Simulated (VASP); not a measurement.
# BaScO2F (P4/mmm) in VASP: a series of runs

Runs on BaScO2F. Level: PBEsol. Tasks: single point.

Everything below comes from runs of VASP 6.6.1. Logs are shortened: lines on timing, memory, paths and dates and some standing lists are left out, and cuts for length are marked.

**1. The cell of the first run**

It takes space group P4/mmm (No. 123, tetragonal). The conventional cell has a = 4.375 Å, b = 4.375 Å, c = 3.874 Å, α = 90.00°, β = 90.00°, γ = 90.00°. Ba (site symmetry 4/mmm) has 8 O at 2.92 Å and 4 F at 3.09 Å and 8 Sc at 3.65 Å and 2 Ba at 3.87 Å within 3.9 Å. Sc (site symmetry 4/mmm) has 2 F at 1.94 Å and 4 O at 2.19 Å within 2.6 Å. O (site symmetry mmm) has 2 Sc at 2.19 Å and 4 Ba at 2.92 Å and 4 F at 2.92 Å and 4 O at 3.09 Å within 3.1 Å. F (site symmetry 4/mmm) has 2 Sc at 1.94 Å within 2.6 Å.

**2. Single point, PBEsol (strain +0.040 along x and y, -0.080 along z)**

INCAR

```
ALGO = Normal
EDIFF = 1E-6
ENCUT = 520
GGA = PS
ISIF = 2
ISMEAR = 0
LASPH = True
LCHARG = False
LREAL = False
LWAVE = False
NBANDS = 28
NELM = 80
PREC = Accurate
SIGMA = 0.05
```

KPOINTS

```
k-points
0
Gamma
  6 6 6
```

POSCAR

```
BaScO2F
1.0
    4.3752248800      0.0000000000      0.0000000000
    0.0000000000      4.3752248800      0.0000000000
    0.0000000000      0.0000000000      3.8744999600
Ba Sc O F
1 1 2 1
Direct
    0.5000000000      0.5000000000      0.5000000000
    0.0000000000      0.0000000000      0.0000000000
    0.5000000000      0.0000000000      0.0000000000
    0.0000000000      0.5000000000      0.0000000000
    0.0000000000      0.0000000000      0.5000000000
```

Potentials or basis: VASP PAW PBE potentials, release 64 (Ba_sv, Sc_sv, O, F).

The run is started by

```bash
$ cat potpaw_PBE.64/Ba_sv/POTCAR potpaw_PBE.64/Sc_sv/POTCAR potpaw_PBE.64/O/POTCAR potpaw_PBE.64/F/POTCAR > POTCAR
$ mpirun -np 1 vasp_std > vasp.out
```

OUTCAR:

```text
EDIFF = 1E-6
   ENCUT = 520
   GGA = PS
   ISIF = 2
   ISMEAR = 0
   LASPH = True
   LREAL = False
   NELM = 80
   PREC = Accurate

 ion  position               nearest neighbor table
   1  0.500  0.500  0.500-   3 2.92   4 2.92   3 2.92   4 2.92   3 2.92   3 2.92   4 2.92   4 2.92
                             5 3.09   5 3.09   5 3.09   5 3.09   2 3.65   2 3.65   2 3.65   2 3.65
   2  0.000  0.000  0.000-   5 1.94   5 1.94   3 2.19   4 2.19   4 2.19   3 2.19   1 3.65   1 3.65
                             1 3.65   1 3.65   1 3.65   1 3.65   1 3.65   1 3.65
   3  0.500  0.000  0.000-   2 2.19   2 2.19   1 2.92   1 2.92   1 2.92   1 2.92
   4  0.000  0.500  0.000-   2 2.19   2 2.19   1 2.92   1 2.92   1 2.92   1 2.92
   5  0.000  0.000  0.500-   2 1.94   2 1.94   1 3.09   1 3.09   1 3.09   1 3.09

  LATTYP: Found a simple tetragonal cell.
 ALAT       =     4.3752248800
 C/A-ratio  =     0.8855544723

  Lattice vectors:

 A1 = (   4.3752248800,   0.0000000000,   0.0000000000)
 A2 = (   0.0000000000,   4.3752248800,   0.0000000000)
 A3 = (   0.0000000000,   0.0000000000,   3.8744999600)

Analysis of symmetry for initial positions (statically):
=====================================================================
 Subroutine PRICEL returns:
 Original cell was already a primitive cell.

 Routine SETGRP: Setting up the symmetry group for a
 simple tetragonal supercell.

 Subroutine GETGRP returns: Found 16 space group operations
 (whereof 16 operations were pure point group operations)
 out of a pool of 16 trial point group operations.

The static configuration has the point symmetry D_4h.

Analysis of symmetry for dynamics (positions and initial velocities):
=====================================================================
 Subroutine PRICEL returns:
 Original cell was already a primitive cell.

 Routine SETGRP: Setting up the symmetry group for a
 simple tetragonal supercell.

 Subroutine GETGRP returns: Found 16 space group operations
 (whereof 16 operations were pure point group operations)
 out of a pool of 16 trial point group operations.

The dynamic configuration has the point symmetry D_4h.

 Subroutine INISYM returns: Found 16 space group operations
 (whereof 16 operations are pure point group operations),
 and found     1 'primitive' translations

----------------------------------------------------------------------------------------

[... 94 lines left out ...]
   LSORBIT =      F    spin-orbit coupling
   LASPH  =      T    aspherical Exc in radial PAW
   ENCUT  =  520.0 eV  38.22 Ry    6.18 a.u.   8.14  8.14  7.20*2*pi/ulx,y,z
   NELM   =     80;   NELMIN=  2; NELMDL= -5     # of ELM steps
   EDIFF  = 0.1E-05   stopping-criterion for ELM
   LREAL  =      F    real-space projection
   EDIFFG = 0.1E-04   stopping-criterion for IOM
   NSW    =      0    number of steps for IOM
   IBRION =     -1    ionic relax: 0-MD 1-quasi-New 2-CG
   NFREE  =      0    steps in history (QN), initial steepest desc. (CG)
   ISIF   =      2    stress and relaxation
   ISYM   =      2    0-nonsym 1-usesym 2-fastsym
   POTIM  = 0.5000    time-step for ionic-motion
   TEBEG  =    0.0;   TEEND  =   0.0 temperature during run
   PSTRESS=    0.0 pullay stress
   NELECT =      40.0000    total number of electrons
   NUPDOWN=      -1.0000    fix difference up-down
   EMIN   =  10.00;   EMAX   =-10.00  energy-range for DOS
   EFERMI =   0.00;   METHOD = LEGACY
   ISMEAR =     0;   SIGMA  =   0.05  broadening in eV -4-tet -1-fermi 0-gaus
   EFERMI_NEDOS =   21; number of points for ismear=-14 and -15
   IALGO  =     38    algorithm
   IMIX   =      4    mixing-type and parameters
     AMIX     =   0.40;   BMIX     =  1.00
     AMIX_MAG =   1.60;   BMIX_MAG =  1.00
  volume/ion in A,a.u.               =      14.83       100.10
  Fermi-wavevector in a.u.,A,eV,Ry     =   1.332568  2.518188 24.160372  1.775737
  Thomas-Fermi vector in A             =   2.461493
   LORBIT       =      0    0 simple, 1 ext, 2 COOP (PROOUT), +10 PAW based schemes
   GGA     = PS    functional components
   LHFCALC =     F    Hartree Fock is set to
   AEXX    =    0.0000 exact exchange contribution
   IVDW    =     0    specifies the selected vdW correction
   LEPSILON=     F    determine dielectric tensor
   LRPA    =     F    only Hartree local field effects (RPA)
 non-spin polarized calculation
 Gauss-broadening in eV      SIGMA  =   0.05
  energy-cutoff  :      520.00
  volume of cell :       74.17
 maximum number of plane-waves:      2016
 NGX is ok and might be reduce to    36
   NGX = 17   NGY = 17   NGZ = 15

 number of electron      39.9999996 magnetization

 Free energy of the ion-electron system (eV)
  ---------------------------------------------------
  ext. energy  EPLUGINS =         0.00000000
  ---------------------------------------------------
  free energy    TOTEN  =       -37.84411612 eV

  energy without entropy =      -37.84411612  energy(sigma->0) =      -37.84411612

 E-fermi :   2.8309     XC(G=0): -10.6664

 val. band max:        2.4521436688   @ k =   0.5000   0.5000   0.5000
 cond. band min:       5.4327015117   @ k =   0.0000   0.0000   0.0000
 fundamental gap:      2.9805578429
 Fermi energy:         2.8309346716

 k-point     1 :       0.0000    0.0000    0.0000
  band No.  band energies     occupation
      1     -45.4380      2.00000
      2     -24.5936      2.00000
      3     -24.0685      2.00000
      4     -24.0685      2.00000
      5     -23.3286      2.00000
      6     -21.9197      2.00000
[... 733 lines left out ...]
     27       9.6485      0.00000
     28      10.4513      0.00000

 [... further k-points ...]
[... 5 lines left out ...]
  --------------------------------------------------------------------------------------
  -------------------------------------------------------------------------------------
  Total       -5.0163058     -5.0163058      6.4762152      0.0000000      0.0000000      0.0000000
  in kB     -108.3622886   -108.3622886    139.8992662      0.0000000      0.0000000      0.0000000
  external PRESSURE =     -25.6084370 kB  Pullay stress =       0.0000000 kB

 VOLUME and BASIS-vectors are now :
 -----------------------------------------------------------------------------
  energy-cutoff  :      520.00
  volume of cell :       74.17
      direct lattice vectors                 reciprocal lattice vectors
     4.375224880  0.000000000  0.000000000     0.228559680  0.000000000  0.000000000
     0.000000000  4.375224880  0.000000000     0.000000000  0.228559680  0.000000000
     0.000000000  0.000000000  3.874499960     0.000000000  0.000000000  0.258097822

 POSITION                                       TOTAL-FORCE (eV/Angst)
 -----------------------------------------------------------------------------------
      2.18761      2.18761      1.93725         0.000000      0.000000      0.000000
      0.00000      0.00000      0.00000         0.000000      0.000000      0.000000
      2.18761      0.00000      0.00000         0.000000      0.000000      0.000000
      0.00000      2.18761      0.00000         0.000000      0.000000      0.000000
      0.00000      0.00000      1.93725         0.000000      0.000000      0.000000
 -----------------------------------------------------------------------------------
    total drift:                                0.000000      0.000000     -0.000000

  FREE ENERGIE OF THE ION-ELECTRON SYSTEM (eV)
  ---------------------------------------------------
  free  energy   TOTEN  =       -37.8441161186 eV

  energy  without entropy=      -37.8441161186  energy(sigma->0) =      -37.84411612
```

stdout:

```text
POSCAR found type information on POSCAR BaScO F
 POSCAR found :  4 types and       5 ions
 scaLAPACK will be used
 -----------------------------------------------------------------------------
|                                                                             |
|                                                                             |
|     You enforced a specific xc type in the INCAR file but a different       |
|     I HOPE YOU KNOW WHAT YOU ARE DOING!                                     |
|                                                                             |
 -----------------------------------------------------------------------------

 LDA part: xc-table for (Slater+PW92), standard interpolation
 POSCAR, INCAR and KPOINTS ok, starting setup
 FFT: planning ... GRIDC
 FFT: planning ... GRID_SOFT
 FFT: planning ... GRID
 WAVECAR not read
 entering main loop
```

Run time: 33 s. Hardware: 1 thread of Intel Xeon 6975P-C (Granite Rapids), shared host; peak memory 0.25 GiB.

What came out:

```yaml
Free_energy: -37.8441 eV
Pressure: -2.6 GPa
Band_gap_on_the_k_mesh: 2.98 eV (least direct gap 3.22 eV)
```

Stress tensor (GPa, compression positive):
```
-10.84   0.00   0.00
  0.00 -10.84   0.00
  0.00   0.00  13.99
```

Caveat: the cell differs from its parent crystal (strain +0.040 along x and y, -0.080 along z); the PAW data sets were made with another functional, which shifts forces and pressure a little; spin-orbit coupling is left out, which moves the levels of the heavy elements.

**3. Single point, PBEsol (strain +0.000 along x and y, +0.040 along z)**

INCAR

```
SYSTEM = BaScO2F
ALGO = Normal ; EDIFF = 1E-6
ENCUT = 520 ; GGA = PS
ISIF = 2 ; ISMEAR = 0
LASPH = .True. ; LCHARG = .False.
LREAL = .False. ; LWAVE = .False.
NBANDS = 28 ; NELM = 100
PREC = Accurate ; SIGMA = 0.05
```

KPOINTS

```
k-points
0
Gamma
  6 6 6
  0 0 0
```

Changes to POSCAR since step 2:

```diff
@@ -2,5 +2,5 @@
 1.0
-    4.3752248800      0.0000000000      0.0000000000
-    0.0000000000      4.3752248800      0.0000000000
-    0.0000000000      0.0000000000      3.8744999600
+    4.2069470000      0.0000000000      0.0000000000
+    0.0000000000      4.2069470000      0.0000000000
+    0.0000000000      0.0000000000      4.3798695200
 Ba Sc O F
```

Potentials or basis: VASP PAW PBE potentials, release 64 (Ba_sv, Sc_sv, O, F).

The run is started by

```bash
$ cat potpaw_PBE.64/Ba_sv/POTCAR potpaw_PBE.64/Sc_sv/POTCAR potpaw_PBE.64/O/POTCAR potpaw_PBE.64/F/POTCAR > POTCAR
$ mpirun -np 1 vasp_std > vasp.out
```

Wall time 32 s (1 thread of Intel Xeon 6975P-C (Granite Rapids), shared host); peak memory 0.24 GiB.

Results (log left out):

| Quantity | Value |
| --- | --- |
| Free energy | -38.1268 eV |
| Pressure | -7.9 GPa |
| Band gap on the k mesh | 2.78 eV (least direct gap 3.21 eV) |

Stress tensor (GPa, compression positive):
```
 -6.27   0.00   0.00
  0.00  -6.27   0.00
  0.00   0.00 -11.25
```

Levels at points of the mesh, in eV from the valence-band top:
```
           k point  band 18  band 19  band 20  band 21  band 22  band 23
(0.00, 0.00, 0.00)    -1.20    -0.43    -0.43     2.78     2.78     2.87
(0.50, 0.00, 0.00)    -1.78    -1.61    -1.24     3.16     4.28     4.51
(0.50, 0.50, 0.00)    -2.51    -2.51    -0.07     3.71     4.59     4.59
(0.00, 0.00, 0.50)    -1.93    -0.56    -0.56     3.51     3.76     3.76
(0.50, 0.00, 0.50)    -1.34    -1.31    -1.09     3.52     4.78     4.87
(0.50, 0.50, 0.50)    -1.53    -1.53     0.00     3.94     4.87     4.87
```

Caveat: the cell differs from its parent crystal (strain +0.000 along x and y, +0.040 along z); the cell stands under tension; the PAW data sets were made with another functional, which shifts forces and pressure a little; spin-orbit coupling is left out, which moves the levels of the heavy elements. A k mesh can miss the band edges.
